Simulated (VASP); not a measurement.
# LiPb (R-3m) in VASP: notebook

LiPb is run at these levels: r2SCAN; tasks: single point.

Program: VASP 6.6.1. These are calculated values, not measurements. Logs are shortened: lines on timing, memory, paths and dates and some standing lists are left out, and cuts for length are marked.

### 1 The cell of the first run

It takes space group R-3m (No. 166, trigonal). Conventional cell: a = 4.837 Å, b = 4.837 Å, c = 6.374 Å, α = 90.00°, β = 90.00°, γ = 120.00°. Li (site symmetry -3m) has 8 Pb at 2.99 to 3.19 Å and 6 Li at 3.51 Å within 3.9 Å. Pb (site symmetry -3m) has 8 Li at 2.99 to 3.19 Å and 6 Pb at 3.51 Å within 3.9 Å.

### 2 Single point, r2SCAN (strain -0.030 along x and y, +0.030 along z)

File POSCAR:

```
LiPb
1.0
    2.4186952754      1.3964343683      2.1245501000
   -2.4186952754      1.3964343683      2.1245501000
    0.0000000000     -2.7928687367      2.1245501000
Li Pb
1 1
Direct
    0.5000000000      0.5000000000      0.5000000000
    0.0000000000      0.0000000000      0.0000000000
```

File INCAR.step1:

```
SYSTEM = LiPb
ALGO = Normal
EDIFF = 1E-4
ENCUT = 520
GGA = PE
ISMEAR = 0
LASPH = .True.
LCHARG = .False.
LREAL = .False.
LWAVE = .True.
NBANDS = 16
NELM = 80
PREC = Accurate
SIGMA = 0.15
```

File INCAR.step2:

```
SYSTEM = LiPb
ALGO = Normal
EDIFF = 1E-7
ENCUT = 520
ISIF = 2
ISMEAR = 0
ISTART = 1
LASPH = .True.
LCHARG = .False.
LMIXTAU = .True.
LREAL = .False.
LWAVE = .False.
METAGGA = R2SCAN
NBANDS = 16
NELM = 80
PREC = Accurate
SIGMA = 0.15
```

File KPOINTS:

```
k-points
0
Gamma
  12 12 12
  0 0 0
```

Potentials or basis: VASP PAW PBE potentials, release 64 (Li_sv, Pb_d).

The run is started by

```console
$ cat potpaw_PBE.64/Li_sv/POTCAR potpaw_PBE.64/Pb_d/POTCAR > POTCAR
$ cp INCAR.step1 INCAR
$ mpirun -np 1 vasp_std > vasp.out
$ cp INCAR.step2 INCAR
$ mpirun -np 1 vasp_std > vasp.out
```

OUTCAR:

```text
SYSTEM = LiPb
   EDIFF = 1E-7
   ENCUT = 520
   ISIF = 2
   ISMEAR = 0
   ISTART = 1
   LASPH = .True.
   LREAL = .False.
   METAGGA = R2SCAN
   NELM = 80
   PREC = Accurate

 ion  position               nearest neighbor table
   1  0.500  0.500  0.500-   2 2.99   2 2.99   2 2.99   2 2.99   2 2.99   2 2.99   2 3.19   2 3.19

   2  0.000  0.000  0.000-   1 2.99   1 2.99   1 2.99   1 2.99   1 2.99   1 2.99   1 3.19   1 3.19

  LATTYP: Found a trigonal (rhomboedric) cell.
 ALAT       =     3.5091065683
 COS(alpha) =     0.0498346405

  Lattice vectors:

 A1 = (   2.4186952754,   1.3964343683,   2.1245501000)
 A2 = (  -2.4186952754,   1.3964343683,   2.1245501000)
 A3 = (   0.0000000000,  -2.7928687367,   2.1245501000)

Analysis of symmetry for initial positions (statically):
=====================================================================
 Subroutine PRICEL returns:
 Original cell was already a primitive cell.

 Routine SETGRP: Setting up the symmetry group for a
 trigonal (rhombohedral) supercell.

 Subroutine GETGRP returns: Found 12 space group operations
 (whereof 12 operations were pure point group operations)
 out of a pool of 12 trial point group operations.

The static configuration has the point symmetry D_3d.

Analysis of symmetry for dynamics (positions and initial velocities):
=====================================================================
 Subroutine PRICEL returns:
 Original cell was already a primitive cell.

 Routine SETGRP: Setting up the symmetry group for a
 trigonal (rhombohedral) supercell.

 Subroutine GETGRP returns: Found 12 space group operations
 (whereof 12 operations were pure point group operations)
 out of a pool of 12 trial point group operations.

The dynamic configuration has the point symmetry D_3d.

 Subroutine INISYM returns: Found 12 space group operations
 (whereof 12 operations are pure point group operations),
 and found     1 'primitive' translations

----------------------------------------------------------------------------------------

                                     Primitive cell

  volume of cell :      43.0546

  direct lattice vectors                    reciprocal lattice vectors
     2.418695275  1.396434368  2.124550100     0.206723023  0.119351593  0.156895963
    -2.418695275  1.396434368  2.124550100    -0.206723023  0.119351593  0.156895963
     0.000000000 -2.792868737  2.124550100     0.000000000 -0.238703186  0.156895963

  length of vectors
     3.509106568  3.509106568  3.509106568     0.285649356  0.285649356  0.285649356

  position of ions in fractional coordinates (direct lattice)
     0.500000000  0.500000000  0.500000000
     0.000000000  0.000000000  0.000000000

  ion indices of the primitive-cell ions
   primitive index   ion index
                 1           1
                 2           2

----------------------------------------------------------------------------------------

 KPOINTS: k-points

Automatic generation of k-mesh.
 Grid dimensions read from file:
 generate k-points for:   12   12   12

 Generating k-lattice:

  Cartesian coordinates                     Fractional coordinates (reciprocal lattice)
     0.017226919  0.009945966  0.013074664     0.083333333 -0.000000000 -0.000000000
    -0.017226919  0.009945966  0.013074664    -0.000000000  0.083333333 -0.000000000
     0.000000000 -0.019891932  0.013074664    -0.000000000 -0.000000000  0.083333333

  Length of vectors
     0.023804113  0.023804113  0.023804113

  Shift w.r.t. Gamma in fractional coordinates (k-lattice)
     0.000000000  0.000000000  0.000000000

 Subroutine IBZKPT returns following result:
 ===========================================

 Found    189 irreducible k-points:

 Following reciprocal coordinates:
            Coordinates               Weight
  0.000000  0.000000  0.000000      1.000000
  0.083333 -0.000000  0.000000      6.000000
  0.166667  0.000000  0.000000      6.000000
  0.250000 -0.000000  0.000000      6.000000
  0.333333 -0.000000  0.000000      6.000000
  0.416667  0.000000  0.000000      6.000000
[... 16 lines left out ...]
  0.500000  0.166667  0.000000     12.000000
 -0.416667  0.166667  0.000000     12.000000
 [... further k-points ...]
   k-points           NKPTS =    189   k-points in BZ     NKDIM =    189   number of bands    NBANDS=     16
   number of dos      NEDOS =    301   number of ions     NIONS =      2
   total plane-waves  NPLWV =  21952
   dimension x,y,z NGX =    28 NGY =   28 NGZ =   28
   dimension x,y,z NGXF=    56 NGYF=   56 NGZF=   56
   ions per type =               1   1
   NGX,Y,Z   is equivalent  to a cutoff of  13.27, 13.27, 13.27 a.u.
   NGXF,Y,Z  is equivalent  to a cutoff of  26.53, 26.53, 26.53 a.u.
 SYSTEM =  LiPb
   PREC   = accura    normal or accurate (medium, high low for compatibility)
   ISTART =      1    job   : 0-new  1-cont  2-samecut
   ICHARG =      0    charge: 1-file 2-atom 10-const
   ISPIN  =      1    spin polarized calculation?
   LNONCOLLINEAR =      F non collinear calculations
   LSORBIT =      F    spin-orbit coupling
   LASPH  =      T    aspherical Exc in radial PAW
   ENCUT  =  520.0 eV  38.22 Ry    6.18 a.u.   6.52  6.52  6.52*2*pi/ulx,y,z
   NELM   =     80;   NELMIN=  2; NELMDL=  0     # of ELM steps
   EDIFF  = 0.1E-06   stopping-criterion for ELM
   LREAL  =      F    real-space projection
   EDIFFG = 0.1E-05   stopping-criterion for IOM
   NSW    =      0    number of steps for IOM
   IBRION =     -1    ionic relax: 0-MD 1-quasi-New 2-CG
   NFREE  =      0    steps in history (QN), initial steepest desc. (CG)
   ISIF   =      2    stress and relaxation
   ISYM   =      2    0-nonsym 1-usesym 2-fastsym
   POTIM  = 0.5000    time-step for ionic-motion
   TEBEG  =    0.0;   TEEND  =   0.0 temperature during run
   PSTRESS=    0.0 pullay stress
   NELECT =      17.0000    total number of electrons
   NUPDOWN=      -1.0000    fix difference up-down
   EMIN   =  10.00;   EMAX   =-10.00  energy-range for DOS
   EFERMI =   0.00;   METHOD = LEGACY
   ISMEAR =     0;   SIGMA  =   0.15  broadening in eV -4-tet -1-fermi 0-gaus
   EFERMI_NEDOS =   21; number of points for ismear=-14 and -15
   IALGO  =     38    algorithm
   IMIX   =      4    mixing-type and parameters
     AMIX     =   0.40;   BMIX     =  1.00
     AMIX_MAG =   1.60;   BMIX_MAG =  1.00
  volume/ion in A,a.u.               =      21.53       145.27
  Fermi-wavevector in a.u.,A,eV,Ry     =   1.201023  2.269604 19.625795  1.442455
  Thomas-Fermi vector in A             =   2.336843
   LORBIT       =      0    0 simple, 1 ext, 2 COOP (PROOUT), +10 PAW based schemes
   METAGGA = R2SCAN    functional components
   LHFCALC =     F    Hartree Fock is set to
   AEXX    =    0.0000 exact exchange contribution
   IVDW    =     0    specifies the selected vdW correction
   LEPSILON=     F    determine dielectric tensor
   LRPA    =     F    only Hartree local field effects (RPA)
 non-spin polarized calculation
 Gauss-broadening in eV      SIGMA  =   0.15
  energy-cutoff  :      520.00
  volume of cell :       43.05
 maximum number of plane-waves:      1177
 NGX is ok and might be reduce to    28
   NGX = 13   NGY = 13   NGZ = 13

 number of electron      17.0000010 magnetization

 Free energy of the ion-electron system (eV)
  ---------------------------------------------------
  ext. energy  EPLUGINS =         0.00000000
  ---------------------------------------------------
  free energy    TOTEN  =       -59.30038144 eV

  energy without entropy =      -59.29118319  energy(sigma->0) =      -59.29578231

 E-fermi :   5.8052     XC(G=0): -10.3199

 val. band max:        5.7985099457   @ k =   0.5000   0.2500   0.0000
 cond. band min:       5.8131693474   @ k =   0.1667   0.0000   0.0000
 fundamental gap:      0.0146594017
 Fermi energy:         5.8051627894

 k-point     1 :       0.0000    0.0000    0.0000
  band No.  band energies     occupation
      1     -42.7264      2.00000
      2     -11.7570      2.00000
      3     -11.7570      2.00000
      4     -11.4728      2.00000
      5     -11.4728      2.00000
      6     -11.4620      2.00000
[... 8 lines left out ...]
     15      19.8776      0.00000
     16      19.8776      0.00000

 k-point     2 :       0.0833   -0.0000    0.0000
  band No.  band energies     occupation
      1     -42.7263      2.00000
      2     -11.7559      2.00000
      3     -11.7400      2.00000
      4     -11.4791      2.00000
      5     -11.4754      2.00000
      6     -11.4650      2.00000
[... 8 lines left out ...]
     15      19.1750      0.00000
     16      19.8038      0.00000

 k-point     3 :       0.1667    0.0000    0.0000
  band No.  band energies     occupation
      1     -42.7261      2.00000
      2     -11.7527      2.00000
      3     -11.6937      2.00000
      4     -11.4963      2.00000
      5     -11.4891      2.00000
      6     -11.4662      2.00000
[... 8 lines left out ...]
     15      17.8227      0.00000
     16      19.4127      0.00000

 k-point     4 :       0.2500   -0.0000    0.0000
  band No.  band energies     occupation
      1     -42.7257      2.00000
      2     -11.7485      2.00000
      3     -11.6314      2.00000
      4     -11.5196      2.00000
      5     -11.5107      2.00000
      6     -11.4648      2.00000
[... 8 lines left out ...]
     15      17.5727      0.00000
     16      18.9280      0.00000
[... 324 lines left out ...]
 k-point    22 :       0.4167    0.1667    0.0000
  band No.  band energies     occupation
      1     -42.7248      2.00000
      2     -11.6986      2.00000
      3     -11.5871      2.00000
      4     -11.5510      2.00000
      5     -11.4938      2.00000
      6     -11.4797      2.00000
[... 8 lines left out ...]
     15      17.1094      0.00000
     16      19.7183      0.00000

 k-point    23 :       0.5000    0.1667    0.0000
  band No.  band energies     occupation
      1     -42.7247      2.00000
      2     -11.6974      2.00000
      3     -11.5922      2.00000
      4     -11.5569      2.00000
      5     -11.4866      2.00000
      6     -11.4705      2.00000
[... 8 lines left out ...]
     15      17.5805      0.00000
     16      18.7884      0.00000

 k-point    24 :      -0.4167    0.1667    0.0000
  band No.  band energies     occupation
      1     -42.7248      2.00000
      2     -11.6987      2.00000
      3     -11.5843      2.00000
      4     -11.5514      2.00000
      5     -11.4949      2.00000
      6     -11.4801      2.00000
[... 8 lines left out ...]
     15      17.9577      0.00000
     16      18.3155      0.00000

 [... further k-points ...]

------------------------ aborting loop because EDIFF is reached ----------------------------------------

  FORCE on cell =-STRESS in cart. coord.  units (eV):
  Direction    XX          YY          ZZ          XY          YZ          ZX
  --------------------------------------------------------------------------------------
  -------------------------------------------------------------------------------------
  Total        0.5302580      0.5302580     -0.0790543     -0.0000000      0.0000000     -0.0000000
  in kB       19.7323081     19.7323081     -2.9418186     -0.0000000      0.0000000     -0.0000000
  external PRESSURE =      12.1742659 kB  Pullay stress =       0.0000000 kB

 VOLUME and BASIS-vectors are now :
 -----------------------------------------------------------------------------
  energy-cutoff  :      520.00
  volume of cell :       43.05
      direct lattice vectors                 reciprocal lattice vectors
     2.418695275  1.396434368  2.124550100     0.206723023  0.119351593  0.156895963
    -2.418695275  1.396434368  2.124550100    -0.206723023  0.119351593  0.156895963
     0.000000000 -2.792868737  2.124550100     0.000000000 -0.238703186  0.156895963

 POSITION                                       TOTAL-FORCE (eV/Angst)
 -----------------------------------------------------------------------------------
      0.00000     -0.00000      3.18683         0.000000      0.000000     -0.000000
      0.00000      0.00000      0.00000         0.000000     -0.000000      0.000000
 -----------------------------------------------------------------------------------
    total drift:                               -0.000000     -0.000000      0.000000

  FREE ENERGIE OF THE ION-ELECTRON SYSTEM (eV)
  ---------------------------------------------------
  free  energy   TOTEN  =       -59.3003814366 eV

  energy  without entropy=      -59.2911831879  energy(sigma->0) =      -59.29578231
```

Run time: 13 min. Hardware: 1 thread of AMD EPYC 7R43 (Zen 3), shared host; peak memory 0.22 GiB.

Results:

- Free energy: -59.3004 eV
- Band gap on the k mesh: zero (an odd number of electrons rules out a gap without spin polarisation)

Caveat: the cell differs from its parent crystal (strain -0.030 along x and y, +0.030 along z); the cutoff is under 1.25 times the usual one of these potentials, so pressure, stress and relaxed cells hold a basis-set (Pulay) error; the PAW data sets were made with another functional, which shifts forces and pressure a little; spin-orbit coupling is left out, which moves the levels of the heavy elements.

### 3 Single point, r2SCAN (strain -0.015 along x and y, +0.030 along z)

File POSCAR:

```
LiPb
1.0
    2.4560977796      1.4180287142      2.1245501000
   -2.4560977796      1.4180287142      2.1245501000
    0.0000000000     -2.8360574285      2.1245501000
Li Pb
1 1
Direct
    0.5000000000      0.5000000000      0.5000000000
    0.0000000000      0.0000000000      0.0000000000
```

File INCAR.step1:

```
  ALGO = Normal
  EDIFF = 1E-4
  ENCUT = 520
  GGA = PE
  ISMEAR = 0
  LASPH = T
  LCHARG = F
  LREAL = F
  LWAVE = T
  NBANDS = 16
  NELM = 80
  PREC = Accurate
  SIGMA = 0.15
```

File INCAR.step2:

```
  ALGO = Normal
  EDIFF = 1E-6
  ENCUT = 520
  ISIF = 2
  ISMEAR = 0
  ISTART = 1
  LASPH = T
  LCHARG = F
  LMIXTAU = T
  LREAL = F
  LWAVE = F
  METAGGA = R2SCAN
  NBANDS = 16
  NELM = 80
  PREC = Accurate
  SIGMA = 0.15
```

File KPOINTS:

```
k-points
0
Gamma
  12 12 12
```

Potentials or basis: VASP PAW PBE potentials, release 64 (Li_sv, Pb_d).

The run is started by

```console
$ cat potpaw_PBE.64/Li_sv/POTCAR potpaw_PBE.64/Pb_d/POTCAR > POTCAR
$ cp INCAR.step1 INCAR
$ mpirun -np 1 vasp_std > vasp.out
$ cp INCAR.step2 INCAR
$ mpirun -np 1 vasp_std > vasp.out
```

It took 12 min on 1 thread of AMD EPYC 7R43 (Zen 3), shared host; peak memory 0.22 GiB.

It converged, with:

* Free energy: -59.3121 eV
* Band gap on the k mesh: zero (an odd number of electrons rules out a gap without spin polarisation)

Levels at points of the mesh, in eV from the Fermi level:
| k point | band 7 | band 8 | band 9 | band 10 | band 11 | band 12 |
| --- | --- | --- | --- | --- | --- | --- |
| (0.00, 0.00, 0.00) | -11.09 | 2.27 | 2.27 | 2.73 | 6.29 | 6.77 |
| (0.50, 0.00, 0.00) | -9.45 | -4.22 | 4.60 | 4.87 | 6.52 | 7.80 |
| (0.50, 0.50, 0.00) | -7.63 | -3.13 | -2.84 | 2.67 | 6.52 | 9.11 |
| (0.50, 0.50, 0.50) | -5.95 | -1.09 | -0.60 | -0.60 | 2.56 | 2.98 |

Caveat: the cell differs from its parent crystal (strain -0.015 along x and y, +0.030 along z); the cutoff is under 1.25 times the usual one of these potentials, so pressure, stress and relaxed cells hold a basis-set (Pulay) error; the PAW data sets were made with another functional, which shifts forces and pressure a little; spin-orbit coupling is left out, which moves the levels of the heavy elements.
